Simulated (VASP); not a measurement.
# YbSi2 (P6/mmm) in VASP: notebook

The runs below take YbSi2 through single point, relaxation of cell and atoms, with BLYP+D3(BJ), PBEsol+D3(BJ), PBEsol.

Program: VASP 6.6.1. These are calculated values, not measurements. Logs are shortened: lines on timing, memory, paths and dates and some standing lists are left out, and cuts for length are marked.

### 1 The cell of the first run

It takes space group P6/mmm (No. 191, hexagonal). Conventional cell: a = 3.979 Å, b = 3.979 Å, c = 3.883 Å, α = 90.00°, β = 90.00°, γ = 120.00°. Yb (site symmetry 6/mmm) has 12 Si at 3.01 Å and 8 Yb at 3.88 to 3.98 Å within 4.0 Å. Within 3.0 Å of Si (site symmetry -6m2) lie 3 Si at 2.30 Å.

### 2 Single point, BLYP+D3(BJ)

The input, INCAR:

```
AGGAC = 1.0
AGGAX = 1.0
ALDAC = 0.0
ALDAX = 1.0
ALGO = Normal
EDIFF = 1E-6
ENCUT = 520
GGA = B5
ISIF = 2
ISMEAR = 1
IVDW = 12
LASPH = T
LCHARG = T
LELF = T
LREAL = F
LVHAR = T
LWAVE = F
NBANDS = 23
NELM = 100
PREC = Accurate
SIGMA = 0.15
VDW_A1 = 0.4298
VDW_A2 = 4.2359
VDW_S6 = 1.0
VDW_S8 = 2.6996
```

The input, KPOINTS:

```
k-points
0
Gamma
  4 4 3
```

The input, POSCAR:

```
YbSi2
1.0
    3.9793099619      0.0000000000      0.0000000000
   -1.9896549809      3.4461835165      0.0000000000
    0.0000000000      0.0000000000      3.8825242404
Yb Si
1 2
Direct
    0.0000000000      0.0000000000      0.0000000000
    0.6666666667      0.3333333333      0.5000000000
    0.3333333333      0.6666666667      0.5000000000
```

Potentials or basis: VASP PAW PBE potentials, release 64 (Yb, Si).

The run is started by

```sh
$ cat potpaw_PBE.64/Yb/POTCAR potpaw_PBE.64/Si/POTCAR > POTCAR
$ mpirun -np 1 vasp_std > vasp.out
```

OUTCAR:

```text
EDIFF = 1E-6
   ENCUT = 520
   GGA = B5
   ISIF = 2
   ISMEAR = 1
   IVDW = 12
   LASPH = T
   LREAL = F
   NELM = 100
   PREC = Accurate
 IVDW          = 12

 ion  position               nearest neighbor table
   1  0.000  0.000  0.000-   2 3.01   3 3.01   2 3.01   3 3.01   3 3.01   3 3.01   2 3.01   2 3.01
                             2 3.01   2 3.01   3 3.01   3 3.01
   2  0.667  0.333  0.500-   3 2.30   3 2.30   3 2.30   1 3.01   1 3.01   1 3.01   1 3.01   1 3.01
                             1 3.01
   3  0.333  0.667  0.500-   2 2.30   2 2.30   2 2.30   1 3.01   1 3.01   1 3.01   1 3.01   1 3.01
                             1 3.01

  LATTYP: Found a hexagonal cell.
 ALAT       =     3.9793099619
 C/A-ratio  =     0.9756777626

  Lattice vectors:

 A1 = (   3.9793099619,   0.0000000000,   0.0000000000)
 A2 = (  -1.9896549809,   3.4461835165,   0.0000000000)
 A3 = (   0.0000000000,   0.0000000000,   3.8825242404)

Analysis of symmetry for initial positions (statically):
=====================================================================
 Subroutine PRICEL returns:
 Original cell was already a primitive cell.

 Routine SETGRP: Setting up the symmetry group for a
 hexagonal supercell.

 Subroutine GETGRP returns: Found 24 space group operations
 (whereof 24 operations were pure point group operations)
 out of a pool of 24 trial point group operations.

The static configuration has the point symmetry D_6h.

Analysis of symmetry for dynamics (positions and initial velocities):
=====================================================================
 Subroutine PRICEL returns:
 Original cell was already a primitive cell.

 Routine SETGRP: Setting up the symmetry group for a
 hexagonal supercell.

 Subroutine GETGRP returns: Found 24 space group operations
 (whereof 24 operations were pure point group operations)
 out of a pool of 24 trial point group operations.

The dynamic configuration has the point symmetry D_6h.

 Subroutine INISYM returns: Found 24 space group operations
 (whereof 24 operations are pure point group operations),
 and found     1 'primitive' translations

[... 73 lines left out ...]
   ISPIN  =      1    spin polarized calculation?
   LNONCOLLINEAR =      F non collinear calculations
   LSORBIT =      F    spin-orbit coupling
   LASPH  =      T    aspherical Exc in radial PAW
   ENCUT  =  520.0 eV  38.22 Ry    6.18 a.u.   7.40  7.40  7.22*2*pi/ulx,y,z
   NELM   =    100;   NELMIN=  2; NELMDL= -5     # of ELM steps
   EDIFF  = 0.1E-05   stopping-criterion for ELM
   LREAL  =      F    real-space projection
   EDIFFG = 0.1E-04   stopping-criterion for IOM
   NSW    =      0    number of steps for IOM
   IBRION =     -1    ionic relax: 0-MD 1-quasi-New 2-CG
   NFREE  =      0    steps in history (QN), initial steepest desc. (CG)
   ISIF   =      2    stress and relaxation
   ISYM   =      2    0-nonsym 1-usesym 2-fastsym
   POTIM  = 0.5000    time-step for ionic-motion
   TEBEG  =    0.0;   TEEND  =   0.0 temperature during run
   PSTRESS=    0.0 pullay stress
   NELECT =      32.0000    total number of electrons
   NUPDOWN=      -1.0000    fix difference up-down
   EMIN   =  10.00;   EMAX   =-10.00  energy-range for DOS
   EFERMI =   0.00;   METHOD = LEGACY
   ISMEAR =     1;   SIGMA  =   0.15  broadening in eV -4-tet -1-fermi 0-gaus
   EFERMI_NEDOS =   21; number of points for ismear=-14 and -15
   IALGO  =     38    algorithm
   IMIX   =      4    mixing-type and parameters
     AMIX     =   0.40;   BMIX     =  1.00
     AMIX_MAG =   1.60;   BMIX_MAG =  1.00
  volume/ion in A,a.u.               =      17.75       119.77
  Fermi-wavevector in a.u.,A,eV,Ry     =   1.381565  2.610780 25.969744  1.908722
  Thomas-Fermi vector in A             =   2.506338
   LORBIT       =      0    0 simple, 1 ext, 2 COOP (PROOUT), +10 PAW based schemes
   GGA     = B5    functional components
   LHFCALC =     F    Hartree Fock is set to
   AEXX    =    0.0000 exact exchange contribution
   IVDW    =    12    specifies the selected vdW correction
   LEPSILON=     F    determine dielectric tensor
   LRPA    =     F    only Hartree local field effects (RPA)
 non-spin polarized calculation
 Methfessel and Paxton  Order N= 1 SIGMA  =   0.15
  energy-cutoff  :      520.00
  volume of cell :       53.24
 maximum number of plane-waves:      1461
 NGX is ok and might be reduce to    30
   NGX = 15   NGY = 15   NGZ = 15

 number of electron      31.9999990 magnetization

 Free energy of the ion-electron system (eV)
  ---------------------------------------------------
  ext. energy  EPLUGINS =         0.00000000
  ---------------------------------------------------
  free energy    TOTEN  =       -12.92179225 eV

  energy without entropy =      -12.91673804  energy(sigma->0) =      -12.92010751

 E-fermi :   7.1325     XC(G=0): -10.5834

 val. band max:        7.0816453326   @ k =   0.5000   0.0000   0.3333
 cond. band min:       7.1829227585   @ k =   0.0000   0.0000   0.0000
 fundamental gap:      0.1012774260
 Fermi energy:         7.1324732525

 k-point     1 :       0.0000    0.0000    0.0000
  band No.  band energies     occupation
      1     -44.1314      2.00000
      2     -16.6466      2.00000
      3     -16.5912      2.00000
      4     -16.5912      2.00000
      5      -5.2879      2.00000
      6       3.8808      2.00000
[... 197 lines left out ...]
     22      13.3591      0.00000
     23      13.7813      0.00000

------------------------ aborting loop because EDIFF is reached ----------------------------------------

 Edisp (eV)   -3.05539

 E8    (eV) :    -2.3096

  FORCE on cell =-STRESS in cart. coord.  units (eV):
  Direction    XX          YY          ZZ          XY          YZ          ZX
  --------------------------------------------------------------------------------------
  -------------------------------------------------------------------------------------
  Total      -0.73830    -0.73830    -0.77875    -0.00000    -0.00000     0.00000
  in kB     -22.21683   -22.21683   -23.43402    -0.00000    -0.00000     0.00000
  external pressure =      -22.62 kB  Pullay stress =        0.00 kB

 VOLUME and BASIS-vectors are now :
 -----------------------------------------------------------------------------
  energy-cutoff  :      520.00
  volume of cell :       53.24
      direct lattice vectors                 reciprocal lattice vectors
     3.979309962  0.000000000  0.000000000     0.251299851  0.145088037  0.000000000
    -1.989654981  3.446183517  0.000000000     0.000000000  0.290176073  0.000000000
     0.000000000  0.000000000  3.882524240     0.000000000  0.000000000  0.257564393

 POSITION                                       TOTAL-FORCE (eV/Angst)
 -----------------------------------------------------------------------------------
      0.00000      0.00000      0.00000         0.000000     -0.000000      0.000000
      1.98965      1.14873      1.94126         0.000000     -0.000000      0.000000
     -0.00000      2.29746      1.94126        -0.000000      0.000000     -0.000000
 -----------------------------------------------------------------------------------
    total drift:                                0.000000     -0.000000     -0.000000

  FREE ENERGIE OF THE ION-ELECTRON SYSTEM (eV)
  ---------------------------------------------------
  free  energy   TOTEN  =       -15.9771792394 eV

  energy  without entropy=      -15.9721250339  energy(sigma->0) =      -15.97549450
```

stdout:

```text
POSCAR found type information on POSCAR YbSi
 POSCAR found :  2 types and       3 ions
 scaLAPACK will be used
 -----------------------------------------------------------------------------
|                                                                             |
|                                                                             |
|     You enforced a specific xc type in the INCAR file but a different       |
|     I HOPE YOU KNOW WHAT YOU ARE DOING!                                     |
|                                                                             |
 -----------------------------------------------------------------------------

 LDA part: xc-table for (Slater(with rela. corr.)+VWN5), standard interpolation
 POSCAR, INCAR and KPOINTS ok, starting setup
 FFT: planning ... GRIDC
 FFT: planning ... GRID_SOFT
 FFT: planning ... GRID
 WAVECAR not read
 entering main loop
```

It took 96 s on 1 thread of AMD EPYC 7R43 (Zen 3), shared host; peak memory 0.17 GiB.

What came out:

- Free energy: -15.9772 eV
- Pressure: -2.3 GPa
- Band gap on the k mesh: zero (band 16 reaches 7.45 eV, above the bottom of band 17 at 7.07 eV)
- Dispersion energy per atom: -1.018 eV

Levels at points of the mesh, in eV from the Fermi level:
```
           k point  band 12  band 13  band 14  band 15  band 16  band 17  band 18  band 19  band 20  band 21
(0.00, 0.00, 0.00)    -0.70    -0.68    -0.68    -0.56    -0.33     0.05     1.70     1.70     4.13     4.13
(0.50, 0.00, 0.00)    -0.64    -0.62    -0.58    -0.56    -0.49     1.56     2.75     3.42     3.95     4.40
```

Caveat: the k points lie up to 0.54 Å⁻¹ apart; the PAW data sets were made with another functional, which shifts forces and pressure a little; spin-orbit coupling is left out, which moves the levels of the heavy elements; without U or exact exchange the f levels are misplaced, which can shift volumes; pairwise dispersion overbinds metals, which lowers pressure and volume.

### 3 Single point, PBEsol+D3(BJ)

This run uses another cell than the first one, of 17.05 Å³/atom, 0.961 times its volume.

The input, INCAR:

```
SYSTEM = YbSi2
  ALGO = Normal
  EDIFF = 1E-6
  ENCUT = 520
  GGA = PS
  ISIF = 2
  ISMEAR = 1
  IVDW = 12
  LASPH = .True.
  LCHARG = .False.
  LREAL = .False.
  LWAVE = .False.
  NBANDS = 23
  NELM = 100
  PREC = Accurate
  SIGMA = 0.15
```

The input, KPOINTS:

```
k-points
0
Gamma
  4 4 3
  0 0 0
```

The input, POSCAR:

```
YbSi2
1.0
    3.9575201960      0.0000000000      0.0000000000
   -1.9787600980      3.4273130257      0.0000000000
    0.0000000000      0.0000000000      3.7706881734
Yb Si
1 2
Direct
    0.0000000000      0.0000000000      0.0000000000
    0.6666666667      0.3333333333      0.5000000000
    0.3333333333      0.6666666667      0.5000000000
```

Potentials or basis: VASP PAW PBE potentials, release 64 (Yb, Si).

The run is started by

```sh
$ cat potpaw_PBE.64/Yb/POTCAR potpaw_PBE.64/Si/POTCAR > POTCAR
$ mpirun -np 1 vasp_std > vasp.out
```

It took 33 s on 1 thread of AMD EPYC 7R43 (Zen 3), shared host; peak memory 0.15 GiB.

It converged, with:

* Free energy: -18.5294 eV
* Pressure: 0.6 GPa
* Band gap on the k mesh: zero (band 16 reaches 7.31 eV, above the bottom of band 17 at 6.66 eV)
* Dispersion energy per atom: -0.449 eV

Levels at points of the mesh, in eV from the Fermi level:
```
           k point  band 14  band 15  band 16  band 17  band 18  band 19
(0.00, 0.00, 0.00)    -0.70    -0.56    -0.26     0.17     1.63     1.63
(0.50, 0.00, 0.00)    -0.59    -0.56    -0.48     1.84     2.80     3.61
```

Caveat: the k points lie up to 0.56 Å⁻¹ apart; the PAW data sets were made with another functional, which shifts forces and pressure a little; spin-orbit coupling is left out, which moves the levels of the heavy elements; without U or exact exchange the f levels are misplaced, which can shift volumes; pairwise dispersion overbinds metals, which lowers pressure and volume. Spin polarisation is off, so any magnetic state and its effect on volume and gap are missing.

### 4 Single point, PBEsol

This run uses another cell than the first one, of 17.93 Å³/atom, 1.010 times its volume.

The input, INCAR:

```
ALGO = Normal ; EDIFF = 1E-6
ENCUT = 520 ; GGA = PS
ISIF = 2 ; ISMEAR = 1
LASPH = True ; LCHARG = False
LREAL = False ; LWAVE = False
NBANDS = 23 ; NELM = 100
PREC = Accurate ; SIGMA = 0.15
```

The input, KPOINTS:

```
k-points
0
Gamma
  4 4 3
```

The input, POSCAR:

```
YbSi2
1.0
    4.0044838406      0.0000000000      0.0000000000
   -2.0022419203      3.4679847350      0.0000000000
    0.0000000000      0.0000000000      3.8722573082
Yb Si
1 2
Direct
    0.0000000000      0.0000000000      0.0000000000
    0.6666666667      0.3333333333      0.5000000000
    0.3333333333      0.6666666667      0.5000000000
```

The run is started by

```sh
$ cat potpaw_PBE.64/Yb/POTCAR potpaw_PBE.64/Si/POTCAR > POTCAR
$ mpirun -np 1 vasp_std > vasp.out
```

Wall time 25 s (1 thread of AMD EPYC 7R43 (Zen 3), shared host); peak memory 0.14 GiB.

The run converged. Its results:

```yaml
Free_energy: -17.2171 eV
Pressure: -0.3 GPa
Band_gap_on_the_k_mesh: zero (band 16 reaches 6.82 eV, above the bottom of band 17 at 6.32 eV)
```

Stress tensor (GPa, compression positive):
```
-0.27  0.00  0.00
 0.00 -0.27  0.00
 0.00  0.00 -0.37
```

Levels at points of the mesh, in eV from the Fermi level:
```
           k point  band 13  band 14  band 15  band 16  band 17  band 18  band 19  band 20
(0.00, 0.00, 0.00)    -0.61    -0.61    -0.48    -0.25     0.11     1.63     1.63     4.20
(0.50, 0.00, 0.00)    -0.56    -0.52    -0.49    -0.42     1.68     2.81     3.37     3.77
```

Caveat: the k points lie up to 0.54 Å⁻¹ apart; the PAW data sets were made with another functional, which shifts forces and pressure a little; spin-orbit coupling is left out, which moves the levels of the heavy elements; without U or exact exchange the f levels are misplaced, which can shift volumes. Spin polarisation is off, so any magnetic state and its effect on volume and gap are missing.

### 5 Relaxation of cell and atoms, PBEsol

This run uses another cell than the first one, of 19.82 Å³/atom, 1.117 times its volume.

The input, INCAR:

```
SYSTEM = YbSi2
PREC = Accurate
ENCUT = 600
EDIFF = 1E-7
ISMEAR = 1
SIGMA = 0.15
LREAL = .FALSE.
LASPH = .TRUE.
NELM = 100
ALGO = Normal
ISIF = 3
LWAVE = .FALSE.
LCHARG = .FALSE.
GGA = PS
IBRION = 2
NSW = 80
EDIFFG = -0.1
```

The input, KPOINTS:

```
regular mesh
0
G
  4 4 3
  0 0 0
```

The input, POSCAR:

```
YbSi2
1.0
    4.0858020000      0.0000000000      0.0000000000
   -2.0429010000      3.5384083268      0.0000000000
    0.0000000000      0.0000000000      4.1121520000
Yb Si
1 2
Direct
    0.0000000000      0.0000000000      0.0000000000
    0.6666666667      0.3333333333      0.5000000000
    0.3333333333      0.6666666667      0.5000000000
```

The run is started by

```sh
$ cat potpaw_PBE.64/Yb/POTCAR potpaw_PBE.64/Si/POTCAR > POTCAR
$ mpirun -np 1 vasp_std > vasp.out
```

It took 3.5 min on 1 thread of AMD EPYC 7R43 (Zen 3), shared host; peak memory 0.19 GiB.

The run converged. Its results:

- Free energy: -17.2181 eV
- Relaxed volume: 18.01 Å³/atom
- Relaxed cell: a = 4.002 Å, b = 4.002 Å, c = 3.895 Å, α = 90.00°, β = 90.00°, γ = 120.00°
- Space group after relaxing (to 0.05 Å): P6/mmm (No. 191)
- Energy gained by relaxing: 35.1 meV/atom
- Ionic steps: 4
- Pressure after relaxing: -0.3 GPa
- Band gap on the k mesh: zero (band 16 reaches 6.75 eV, above the bottom of band 17 at 6.30 eV)

Stress tensor (GPa, compression positive):
```
-0.01  0.00  0.00
 0.00 -0.01  0.00
 0.00  0.00 -0.78
```

Step by step:
| step | energy change (eV) | largest force (eV/Å) | pressure (GPa) | volume (Å³) |
| --- | --- | --- | --- | --- |
| 1 | 0.0000 | 0.0000 | -4.66 | 59.45 |
| 2 | -0.0945 | 0.0000 | -0.32 | 54.62 |
| 3 | -0.0956 | 0.0000 | 0.28 | 54.22 |
| 4 | -0.1054 | 0.0000 | -0.27 | 54.03 |

Final structure:
```yaml
crystal:
  lattice:
    - [4.00218, 0.00000, 0.00000]
    - [-2.00109, 3.46599, 0.00000]
    - [0.00000, 0.00000, 3.89535]
  atoms:
    - { symbol: Yb, position: [0.00000, 0.00000, 0.00000] }
    - { symbol: Si, position: [0.66667, 0.33333, 0.50000] }
    - { symbol: Si, position: [0.33333, 0.66667, 0.50000] }
```

Levels at points of the mesh, in eV from the Fermi level:
```tsv
k point	band 14	band 15	band 16	band 17	band 18	band 19
(0.00, 0.00, 0.00)	-0.61	-0.48	-0.26	0.11	1.63	1.63
(0.50, 0.00, 0.00)	-0.51	-0.49	-0.42	1.62	2.78	3.31
```

Caveat: the k points lie up to 0.54 Å⁻¹ apart in the final cell; the PAW data sets were made with another functional, which shifts forces and pressure a little; spin-orbit coupling is left out, which moves the levels of the heavy elements; without U or exact exchange the f levels are misplaced, which can shift volumes; the relaxation stopped at a loose force limit of 0.1 eV/Å, so its end isn't a converged minimum. Spin polarisation is off, so any magnetic state and its effect on volume and gap are missing.

### 6 The runs side by side

```csv
task,level,cell,cutoff (eV),gap on the mesh (eV),pressure (GPa)
single point,BLYP+D3(BJ),"a = 3.979, b = 3.979, c = 3.883 Å, angles 90.0, 90.0, 120.0°, 3 atoms",520,none,-2.3
single point,PBEsol+D3(BJ),"a = 3.958, b = 3.958, c = 3.771 Å, angles 90.0, 90.0, 120.0°, 3 atoms",520,none,0.6
single point,PBEsol,"a = 4.004, b = 4.004, c = 3.872 Å, angles 90.0, 90.0, 120.0°, 3 atoms",520,none,-0.3
relaxation of cell and atoms,PBEsol,"relaxed from a = 4.086, b = 4.086, c = 4.112 Å, angles 90.0, 90.0, 120.0°, 3 atoms",600,none,-0.3
```

Alike in all rows: potentials or basis VASP PAW PBE potentials, release 64 (Yb, Si); no spin polarisation; k mesh 4 × 4 × 3; smearing methfessel-paxton 0.15 eV.

Caveats: all runs use coarse meshes; the PAW data sets were made with another functional, which shifts forces and pressure a little; spin-orbit coupling is left out, which moves the levels of the heavy elements; without U or exact exchange the f levels are misplaced, which can shift volumes; pairwise dispersion overbinds metals, which lowers pressure and volume (some runs); the relaxation stopped at a loose force limit of 0.1 eV/Å, so its end isn't a converged minimum (some runs).

Total energies depend on the potentials used, so only differences within one code and one set of settings carry meaning.
